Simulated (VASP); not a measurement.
# HfSiO4 (Hafnon): accuracy against cost in the number of MPI ranks and speed settings, part 2 of 4

A convergence test on HfSiO4 (Hafnon): the number of MPI ranks and speed settings. The series runs use r2SCAN. The start is a cell from a database of measured crystal structures.

VASP 6.6.1; r2SCAN; plane waves and PAW (Hf_pv, Si, O).

Still holding for the runs below: Spin-orbit coupling is off here; with elements this heavy it splits and shifts levels by tenths of an eV or more.

So far. Step 4 (Number of MPI ranks: 4 ranks): Against the first of the series the energy stays within 0.01 meV an atom and the pressure within 0.01 GPa, after 17 cycles in 1.8 min.

## 5. Number of MPI ranks: 8 ranks

The input, INCAR:

```
SYSTEM = HfSiO4
PREC = Accurate
ENCUT = 520
EDIFF = 1E-06
NELM = 100
ISMEAR = -1
SIGMA = 0.05
LREAL = .FALSE.
ALGO = Normal
METAGGA = R2SCAN
LASPH = .TRUE.
NBANDS = 50
LORBIT = 11
LWAVE = .FALSE.
LCHARG = .FALSE.
KPAR = 8
ISIF = 2
```

The input, POSCAR:

```
HfSiO4
1.0
   -3.2862500000      3.2862500000      2.9816000000
    3.2862500000     -3.2862500000      2.9816000000
    3.2862500000      3.2862500000     -2.9816000000
Hf Si O
2 2 8
Direct
    0.7500000000      0.2500000000      0.5000000000
    0.0000000000      0.0000000000      0.0000000000
    0.2500000000      0.7500000000      0.5000000000
    0.5000000000      0.5000000000      0.0000000000
    0.1353000000      0.3198000000      0.8155000000
    0.0698000000      0.7543000000      0.6845000000
    0.5043000000      0.3198000000      0.1845000000
    0.0698000000      0.3853000000      0.3155000000
    0.6147000000      0.9302000000      0.6845000000
    0.6802000000      0.8647000000      0.1845000000
    0.2457000000      0.9302000000      0.3155000000
    0.6802000000      0.4957000000      0.8155000000
```

The input, KPOINTS:

```
Automatic mesh
0
Gamma
5 5 5
0 0 0
```

PAW data sets: Hf_pv, Si and O (PBE family, release 64).

Started as:

```console
$ mpirun -np 8 vasp_std
```

What it wrote:

```text
[banner, memory and clock lines left out]
running    8 mpi-ranks, on    1 nodes
[...]
|                                                                             |
|           W    W    AA    RRRRR   N    N  II  N    N   GGGG   !!!           |
|           W    W   A  A   R    R  NN   N  II  NN   N  G    G  !!!           |
|           W    W  A    A  R    R  N N  N  II  N N  N  G       !!!           |
|           W WW W  AAAAAA  RRRRR   N  N N  II  N  N N  G  GGG   !            |
|           WW  WW  A    A  R   R   N   NN  II  N   NN  G    G                |
|           W    W  A    A  R    R  N    N  II  N    N   GGGG   !!!           |
|                                                                             |
|     For optimal performance we recommend to set                             |
|       NCORE = 2 up to number-of-cores-per-socket                            |
|     NCORE specifies how many cores store one orbital (NPAR=cpu/NCORE).      |
|     This setting can greatly improve the performance of VASP for DFT.       |
|     The default, NCORE=1 might be grossly inefficient on modern             |
|     multi-core architectures or massively parallel machines. Do your        |
|     Unfortunately you need to use the default for GW and RPA                |
|     calculations (for HF NCORE is supported but not extensively tested      |
|     yet).                                                                   |
|                                                                             |

 [... a notice as in an earlier step ...]

 LDA part: xc-table for (None), standard interpolation
 POSCAR, INCAR and KPOINTS ok, starting setup
[...]
entering main loop
       N       E                     dE             d eps       ncg     rms          rms(c)
[... 15 cycles as in an earlier step ...]
DAV:  16    -0.197644850841E+03    0.40909E-05   -0.47665E-07  1206   0.434E-03    0.115E-02
DAV:  17    -0.197644850538E+03    0.30331E-06   -0.90702E-08  1064   0.165E-03
   1 F= -.19764485E+03 E0= -.19764485E+03  d E =-.703873E-10
```

Wall time 87 s (8 MPI ranks of Intel Xeon 6975P-C (Granite Rapids), shared host); peak memory 2.7 GiB; 9.6 min of CPU time.

OUTCAR, selected parts (step 5):

```text
  Total       -0.7402773     -0.7402773     -0.1124400      0.0000000     -0.0000000      0.0000000
  in kB       -9.2086179     -9.2086179     -1.3986884      0.0000000     -0.0000000      0.0000000
  external PRESSURE =      -6.6053081 kB  Pullay stress =       0.0000000 kB

 POSITION                                       TOTAL-FORCE (eV/Angst)
 -----------------------------------------------------------------------------------
     -0.00000      3.28625      1.49080         0.000000     -0.000000      0.000000
      0.00000      0.00000      0.00000        -0.000000     -0.000000      0.000000
      3.28625     -0.00000      1.49080        -0.000000     -0.000000      0.000000
      0.00000      0.00000      2.98160         0.000000     -0.000000      0.000000
      3.28625      2.07362     -1.07457        -0.000000     -0.211806     -0.175649
      4.49888      0.00000      0.41623         0.211806     -0.000000     -0.175649
      0.00000      1.21263      1.90703         0.000000      0.211806     -0.175649
      2.07362      0.00000      0.41623        -0.211806     -0.000000     -0.175649
      3.28625      1.21263      2.56537         0.000000      0.211806      0.175649
      1.21263     -0.00000      4.05617         0.211806     -0.000000      0.175649
      3.28625     -1.21263      2.56537        -0.000000     -0.211806      0.175649
      2.07362      3.28625      1.07457        -0.211806     -0.000000      0.175649
 -----------------------------------------------------------------------------------
    total drift:                               -0.000000     -0.000000      0.000000

[... 4 parts as in an earlier step ...]

[... 1 further part left out ...]
[key lines of the parts left out:]
E-fermi :   3.9139
```

Against the first of the series the energy stays within 0.01 meV an atom and the pressure within 0.01 GPa, after 17 cycles in 87 s.

## 6. The number of MPI ranks series as a table

This step: convergence of r2SCAN results with the layout; plane waves and PAW (VASP 6.6.1).

No new run; the numbers come from the runs before.

Differences are taken from the run with 1 ranks. Results of the series, by row:

```tsv
setting	status	energy less the reference (meV/atom)	pressure (GPa)	largest force difference (meV/Å)	gap (eV)	SCF cycles	wall time (s)
1 ranks	converged	0	-0.6605	0	5.974	17	272
2 ranks	converged	0	-0.6605	0	5.974	17	147
4 ranks	converged	0	-0.6605	0	5.974	17	105
8 ranks	converged	0	-0.6605	0	5.974	17	87.1
```

## 7. Speed settings: KPAR = 1, NCORE = 1

This step: r2SCAN; plane waves and PAW (Hf_pv, Si, O) (VASP 6.6.1).

KPAR splits the ranks over k-points and NCORE shares a band among ranks; these and NSIM or LPLANE change the time, not the physics, while LREAL, PREC, ALGO and ISYM can move both.

Edit INCAR of step 5 so:

```diff
@@ -15,3 +15,4 @@
 LCHARG = .FALSE.
-KPAR = 8
+KPAR = 1
+NCORE = 1
 ISIF = 2
```

POSCAR is that of step 5.

KPOINTS is that of step 5.

Started as:

```console
$ mpirun -np 8 vasp_std
```

What it wrote:

```text
[banner, memory and clock lines left out]
running    8 mpi-ranks, on    1 nodes
 distrk:  each k-point on    8 cores,    1 groups
 distr:  one band on    1 cores,    8 groups

 POSCAR found type information on POSCAR HfSiO
 POSCAR found :  3 types and      12 ions
 [... a notice as in an earlier step ...]

 [... a notice as in an earlier step ...]

 LDA part: xc-table for (None), standard interpolation
|                                                                             |
|           W    W    AA    RRRRR   N    N  II  N    N   GGGG   !!!           |
|           W    W   A  A   R    R  NN   N  II  NN   N  G    G  !!!           |
|           W    W  A    A  R    R  N N  N  II  N N  N  G       !!!           |
|           W WW W  AAAAAA  RRRRR   N  N N  II  N  N N  G  GGG   !            |
|           WW  WW  A    A  R   R   N   NN  II  N   NN  G    G                |
|           W    W  A    A  R    R  N    N  II  N    N   GGGG   !!!           |
|                                                                             |
|     The number of bands has been changed from the values supplied in        |
|     The orbitals not found in the WAVECAR file will be initialized with     |
|     random numbers, which is usually adequate. For correlated               |
|     calculations, however, you should redo the groundstate calculation.     |
|     I found NBANDS = 50. Now, NBANDS = 56.                                  |
|                                                                             |

 POSCAR, INCAR and KPOINTS ok, starting setup
 FFT: planning ... GRIDC
 FFT: planning ... GRID_SOFT
 FFT: planning ... GRID
 WAVECAR not read
 entering main loop
       N       E                     dE             d eps       ncg     rms          rms(c)
DAV:   1     0.329899189738E+03    0.32990E+03   -0.42695E+04  2016   0.136E+03
DAV:   2    -0.209332359442E+03   -0.53923E+03   -0.52067E+03  2456   0.347E+02
DAV:   3    -0.236434627345E+03   -0.27102E+02   -0.26957E+02  2488   0.726E+01
DAV:   4    -0.236710328009E+03   -0.27570E+00   -0.27545E+00  2512   0.811E+00
DAV:   5    -0.236714061634E+03   -0.37336E-02   -0.37332E-02  2504   0.860E-01    0.768E+01
DAV:   6    -0.196936124111E+03    0.39778E+02   -0.31776E+01  2176   0.275E+01    0.544E+01
DAV:   7    -0.197693041546E+03   -0.75692E+00   -0.71058E+00  2576   0.115E+01    0.360E+01
DAV:   8    -0.197956797051E+03   -0.26376E+00   -0.35394E+00  2232   0.912E+00    0.193E+01
DAV:   9    -0.197650397489E+03    0.30640E+00   -0.14179E+00  2320   0.549E+00    0.354E+00
DAV:  10    -0.197645200396E+03    0.51971E-02   -0.35976E-02  2256   0.999E-01    0.153E+00
DAV:  11    -0.197644809202E+03    0.39119E-03   -0.25216E-03  2536   0.240E-01    0.515E-01
DAV:  12    -0.197645061421E+03   -0.25222E-03   -0.39439E-04  2400   0.105E-01    0.944E-01
DAV:  13    -0.197644877438E+03    0.18398E-03   -0.64527E-04  2312   0.135E-01    0.244E-01
DAV:  14    -0.197644855657E+03    0.21781E-04   -0.62583E-05  2584   0.377E-02    0.380E-02
DAV:  15    -0.197644851260E+03    0.43971E-05   -0.43157E-06  2440   0.944E-03    0.146E-02
DAV:  16    -0.197644850492E+03    0.76779E-06   -0.28672E-07  1472   0.317E-03
   1 F= -.19764485E+03 E0= -.19764485E+03  d E =-.267203E-10
```

Elapsed: 83 s, on 8 MPI ranks; peak memory 1.3 GiB; 9.2 min of CPU time.

Parts of OUTCAR (step 7):

```text
   k-points           NKPTS =     18   k-points in BZ     NKDIM =     18   number of bands    NBANDS=     56

   NELECT =      76.0000    total number of electrons

 E-fermi :   3.9645

 k-point     1 :       0.0000    0.0000    0.0000
  band No.  band energies     occupation
    ...
     34       2.1839      2.00000
     35       2.2840      2.00000
     36       2.2840      2.00000
     37       2.3043      2.00000
     38       2.8823      2.00000
     39       9.2213      0.00000
     40       9.5016      0.00000
     41       9.6821      0.00000
     42       9.6821      0.00000
     43       9.8728      0.00000
    ...

  Total       -0.7422003     -0.7422003     -0.1141144      0.0000000      0.0000000      0.0000000
  in kB       -9.2325385     -9.2325385     -1.4195169      0.0000000      0.0000000      0.0000000
  external PRESSURE =      -6.6281980 kB  Pullay stress =       0.0000000 kB

 POSITION                                       TOTAL-FORCE (eV/Angst)
 -----------------------------------------------------------------------------------
     -0.00000      3.28625      1.49080        -0.000000      0.000000     -0.000000
      0.00000      0.00000      0.00000        -0.000000      0.000000     -0.000000
      3.28625     -0.00000      1.49080        -0.000000      0.000000     -0.000000
      0.00000      0.00000      2.98160        -0.000000      0.000000     -0.000000
      3.28625      2.07362     -1.07457        -0.000000     -0.211616     -0.175530
      4.49888      0.00000      0.41623         0.211616      0.000000     -0.175530
      0.00000      1.21263      1.90703        -0.000000      0.211616     -0.175530
      2.07362      0.00000      0.41623        -0.211616      0.000000     -0.175530
      3.28625      1.21263      2.56537        -0.000000      0.211616      0.175530
      1.21263     -0.00000      4.05617         0.211616      0.000000      0.175530
      3.28625     -1.21263      2.56537        -0.000000     -0.211616      0.175530
      2.07362      3.28625      1.07457        -0.211616      0.000000      0.175530
 -----------------------------------------------------------------------------------
    total drift:                               -0.000000     -0.000000      0.000000

  FREE ENERGIE OF THE ION-ELECTRON SYSTEM (eV)
  ---------------------------------------------------
  free  energy   TOTEN  =      -197.6448504922 eV

  energy  without entropy=     -197.6448504921  energy(sigma->0) =     -197.64485049

[... 9 parts as in an earlier step ...]

[... 7 further parts left out ...]
```

This step gave:

```
electronic steps : 16
bands            : 56
Fermi energy     : 3.965 eV
pressure         : -0.6628 GPa
```

The series starts at -16.4704 eV an atom and -0.66 GPa, after 16 cycles in 83 s.

## 8. Speed settings: KPAR = 1, NCORE = 2

Edit INCAR of step 7 so:

```diff
@@ -16,3 +16,3 @@
 KPAR = 1
-NCORE = 1
+NCORE = 2
 ISIF = 2
```

POSCAR is that of step 7.

KPOINTS is that of step 7.

Started as:

```console
$ mpirun -np 8 vasp_std
```

What it wrote:

```text
[banner, memory and clock lines left out]
running    8 mpi-ranks, on    1 nodes
[...]
[... a notice as in an earlier step ...]

 LDA part: xc-table for (None), standard interpolation
|                                                                             |
|           W    W    AA    RRRRR   N    N  II  N    N   GGGG   !!!           |
|           W    W   A  A   R    R  NN   N  II  NN   N  G    G  !!!           |
|           W    W  A    A  R    R  N N  N  II  N N  N  G       !!!           |
|           W WW W  AAAAAA  RRRRR   N  N N  II  N  N N  G  GGG   !            |
|           WW  WW  A    A  R   R   N   NN  II  N   NN  G    G                |
|           W    W  A    A  R    R  N    N  II  N    N   GGGG   !!!           |
|                                                                             |
|     The number of bands has been changed from the values supplied in        |
|     The orbitals not found in the WAVECAR file will be initialized with     |
|     random numbers, which is usually adequate. For correlated               |
|     calculations, however, you should redo the groundstate calculation.     |
|     I found NBANDS = 50. Now, NBANDS = 52.                                  |
|                                                                             |

 POSCAR, INCAR and KPOINTS ok, starting setup
[...]
entering main loop
       N       E                     dE             d eps       ncg     rms          rms(c)
DAV:   1     0.358772637359E+03    0.35877E+03   -0.43239E+04  1872   0.147E+03
DAV:   2    -0.206960522846E+03   -0.56573E+03   -0.54544E+03  2284   0.368E+02
DAV:   3    -0.236363115157E+03   -0.29403E+02   -0.29250E+02  2312   0.798E+01
DAV:   4    -0.236709759142E+03   -0.34664E+00   -0.34620E+00  2352   0.950E+00
[...]
DAV:  15    -0.197644853617E+03    0.51502E-05   -0.10889E-05  2100   0.143E-02    0.265E-02
DAV:  16    -0.197644850690E+03    0.29269E-05   -0.41336E-07  1080   0.392E-03    0.842E-03
DAV:  17    -0.197644850607E+03    0.83226E-07   -0.10035E-07   996   0.165E-03
   1 F= -.19764485E+03 E0= -.19764485E+03  d E =-.290161E-10
```

Run time: 63 s. Hardware: 8 MPI ranks; peak memory 1.2 GiB; 7 min of CPU time.

Parts of OUTCAR (step 8):

```text
  Total       -0.7410508     -0.7410508     -0.1132034      0.0000000     -0.0000000      0.0000000
  in kB       -9.2182399     -9.2182399     -1.4081837      0.0000000     -0.0000000      0.0000000
  external PRESSURE =      -6.6148879 kB  Pullay stress =       0.0000000 kB

 POSITION                                       TOTAL-FORCE (eV/Angst)
 -----------------------------------------------------------------------------------
     -0.00000      3.28625      1.49080         0.000000     -0.000000     -0.000000
      0.00000      0.00000      0.00000         0.000000     -0.000000     -0.000000
      3.28625     -0.00000      1.49080         0.000000     -0.000000     -0.000000
      0.00000      0.00000      2.98160         0.000000     -0.000000     -0.000000
      3.28625      2.07362     -1.07457        -0.000000     -0.211815     -0.175709
      4.49888      0.00000      0.41623         0.211815     -0.000000     -0.175709
      0.00000      1.21263      1.90703         0.000000      0.211815     -0.175709
      2.07362      0.00000      0.41623        -0.211815     -0.000000     -0.175709
      3.28625      1.21263      2.56537         0.000000      0.211815      0.175709
      1.21263     -0.00000      4.05617         0.211815     -0.000000      0.175709
      3.28625     -1.21263      2.56537         0.000000     -0.211815      0.175709
      2.07362      3.28625      1.07457        -0.211815     -0.000000      0.175709
 -----------------------------------------------------------------------------------
    total drift:                               -0.000000     -0.000000      0.000000

  FREE ENERGIE OF THE ION-ELECTRON SYSTEM (eV)
  ---------------------------------------------------
  free  energy   TOTEN  =      -197.6448506072 eV

  energy  without entropy=     -197.6448506072  energy(sigma->0) =     -197.64485061

[... 1 part as in an earlier step ...]

[... 2 further parts left out ...]
[key lines of the parts left out:]
E-fermi :   3.9602
```

Against the first of the series the energy stays within 0.01 meV an atom and the pressure within 0.01 GPa, after 17 cycles in 63 s.

## 9. Speed settings: KPAR = 1, NCORE = 8

Edit INCAR of step 8 so:

```diff
@@ -16,3 +16,3 @@
 KPAR = 1
-NCORE = 2
+NCORE = 8
 ISIF = 2
```

POSCAR is that of step 8.

KPOINTS is that of step 8.

Started as:

```console
$ mpirun -np 8 vasp_std
```

What it wrote:

```text
[banner, memory and clock lines left out]
running    8 mpi-ranks, on    1 nodes
[...]
[... a notice as in an earlier step ...]

 [... a notice as in an earlier step ...]

 LDA part: xc-table for (None), standard interpolation
 POSCAR, INCAR and KPOINTS ok, starting setup
[...]
entering main loop
       N       E                     dE             d eps       ncg     rms          rms(c)
DAV:   1     0.360920386283E+03    0.36092E+03   -0.43408E+04  1800   0.153E+03
DAV:   2    -0.207211393877E+03   -0.56813E+03   -0.54985E+03  2208   0.377E+02
DAV:   3    -0.236348927829E+03   -0.29138E+02   -0.28998E+02  2176   0.823E+01
[... 1 cycle as in an earlier step ...]
DAV:   5    -0.236714020739E+03   -0.47217E-02   -0.47198E-02  2256   0.106E+00    0.768E+01
DAV:   6    -0.196920374184E+03    0.39794E+02   -0.40040E+01  2062   0.308E+01    0.548E+01
[... 1 cycle as in an earlier step ...]
DAV:   8    -0.197950499549E+03   -0.26610E+00   -0.43673E+00  2120   0.102E+01    0.181E+01
DAV:   9    -0.197650805349E+03    0.29969E+00   -0.17347E+00  2068   0.611E+00    0.317E+00
[... 1 cycle as in an earlier step ...]
DAV:  11    -0.197644848655E+03    0.27808E-03   -0.20722E-03  2272   0.227E-01    0.782E-01
[... 2 cycles as in an earlier step ...]
DAV:  14    -0.197644860405E+03    0.15865E-04   -0.65181E-05  2308   0.400E-02    0.636E-02
[... 1 cycle as in an earlier step ...]
DAV:  16    -0.197644850842E+03    0.40906E-05   -0.47664E-07  1206   0.434E-03    0.115E-02
DAV:  17    -0.197644850538E+03    0.30344E-06   -0.90694E-08  1064   0.165E-03
   1 F= -.19764485E+03 E0= -.19764485E+03  d E =-.703873E-10
```

Run time: 68 s. Hardware: 8 MPI ranks; peak memory 1.2 GiB.

OUTCAR, selected parts (step 9):

```text
  Total       -0.7402774     -0.7402774     -0.1124400      0.0000000      0.0000000      0.0000000
  in kB       -9.2086186     -9.2086186     -1.3986876      0.0000000      0.0000000      0.0000000
  external PRESSURE =      -6.6053083 kB  Pullay stress =       0.0000000 kB

 POSITION                                       TOTAL-FORCE (eV/Angst)
 -----------------------------------------------------------------------------------
     -0.00000      3.28625      1.49080         0.000000     -0.000000      0.000000
      0.00000      0.00000      0.00000         0.000000     -0.000000      0.000000
      3.28625     -0.00000      1.49080         0.000000     -0.000000      0.000000
      0.00000      0.00000      2.98160         0.000000     -0.000000      0.000000
      3.28625      2.07362     -1.07457         0.000000     -0.211806     -0.175649
      4.49888      0.00000      0.41623         0.211806     -0.000000     -0.175649
      0.00000      1.21263      1.90703         0.000000      0.211806     -0.175649
      2.07362      0.00000      0.41623        -0.211806     -0.000000     -0.175649
      3.28625      1.21263      2.56537         0.000000      0.211806      0.175649
      1.21263     -0.00000      4.05617         0.211806     -0.000000      0.175649
      3.28625     -1.21263      2.56537         0.000000     -0.211806      0.175649
      2.07362      3.28625      1.07457        -0.211806     -0.000000      0.175649
 -----------------------------------------------------------------------------------
    total drift:                               -0.000000     -0.000000      0.000000

  FREE ENERGIE OF THE ION-ELECTRON SYSTEM (eV)
  ---------------------------------------------------
  free  energy   TOTEN  =      -197.6448505381 eV

  energy  without entropy=     -197.6448505381  energy(sigma->0) =     -197.64485054

[... 2 parts as in an earlier step ...]

[... 1 further part left out ...]
[key lines of the parts left out:]
E-fermi :   3.9139
```

Against the first of the series the energy stays within 0.01 meV an atom and the pressure within 0.01 GPa, after 17 cycles in 68 s.

(Continued in part 3 of 4.)

[Lines on the potential files, build, host, timing and source positions are cut from VASP's logs without a mark.]

[Logs are printed without paths, hosts, clocks, repeated set-up lines and the standing remarks that a program may print on its own settings, such as how far it seeks lower states.]

[Hosts, paths, dates, database ids (printed as entryN), source tags and the programs' standing remarks are cut or masked in the printed files.]

[A measured line is paired with the nearest computed mode of its activity, which favours agreement.]

[In band tables of VASP the shares of atoms and orbitals are scaled to a sum of 1 inside the atoms' spheres.]
